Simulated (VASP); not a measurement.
A run of VASP 6.6.1 is set up as follows.

INCAR

```
PREC = Accurate
ENCUT = 500
EDIFF = 1E-6
ISMEAR = 0
SIGMA = 0.05
LREAL = F
LASPH = T
NELM = 120
ALGO = Normal
ISIF = 2
LWAVE = F
LCHARG = F
GGA = PS
NBANDS = 19
GGA_COMPAT = F
```

Contents of KPOINTS:

```
Automatic mesh
0
Gamma
  10 10 10
```

Contents of POSCAR:

```
TaTc
1.0
    3.1295811341      0.0000000000      0.0000000000
    0.0000000000      3.1295811341      0.0000000000
    0.0000000000      0.0000000000      3.1295811341
Ta Tc
1 1
Direct
    0.0000000000      0.0000000000      0.0000000000
    0.5000000000      0.5000000000      0.5000000000
```

Potentials or basis: VASP PAW PBE potentials, release 64 (Ta_pv, Tc_pv).

Launch:

```console
$ cat potpaw_PBE.64/Ta_pv/POTCAR potpaw_PBE.64/Tc_pv/POTCAR > POTCAR
$ mpirun -np 1 vasp_std > vasp.out
```

Task: What does it give for the pressure?

Result: 6.2 GPa.

Task: What does it give for the band gap on the k mesh?

Result: Zero (bands 12 and 13 overlap by 2.00 eV).

Caveat: the cell stands under pressure; the PAW data sets were made with another functional, which shifts forces and pressure a little; spin-orbit coupling is left out, which moves the levels of the heavy elements.

Time and hardware: the PBEsol single point behind this (2 atoms in its input) took 19 s (wall time) on one MPI rank of Intel Xeon 8481C. The host was shared with other jobs.
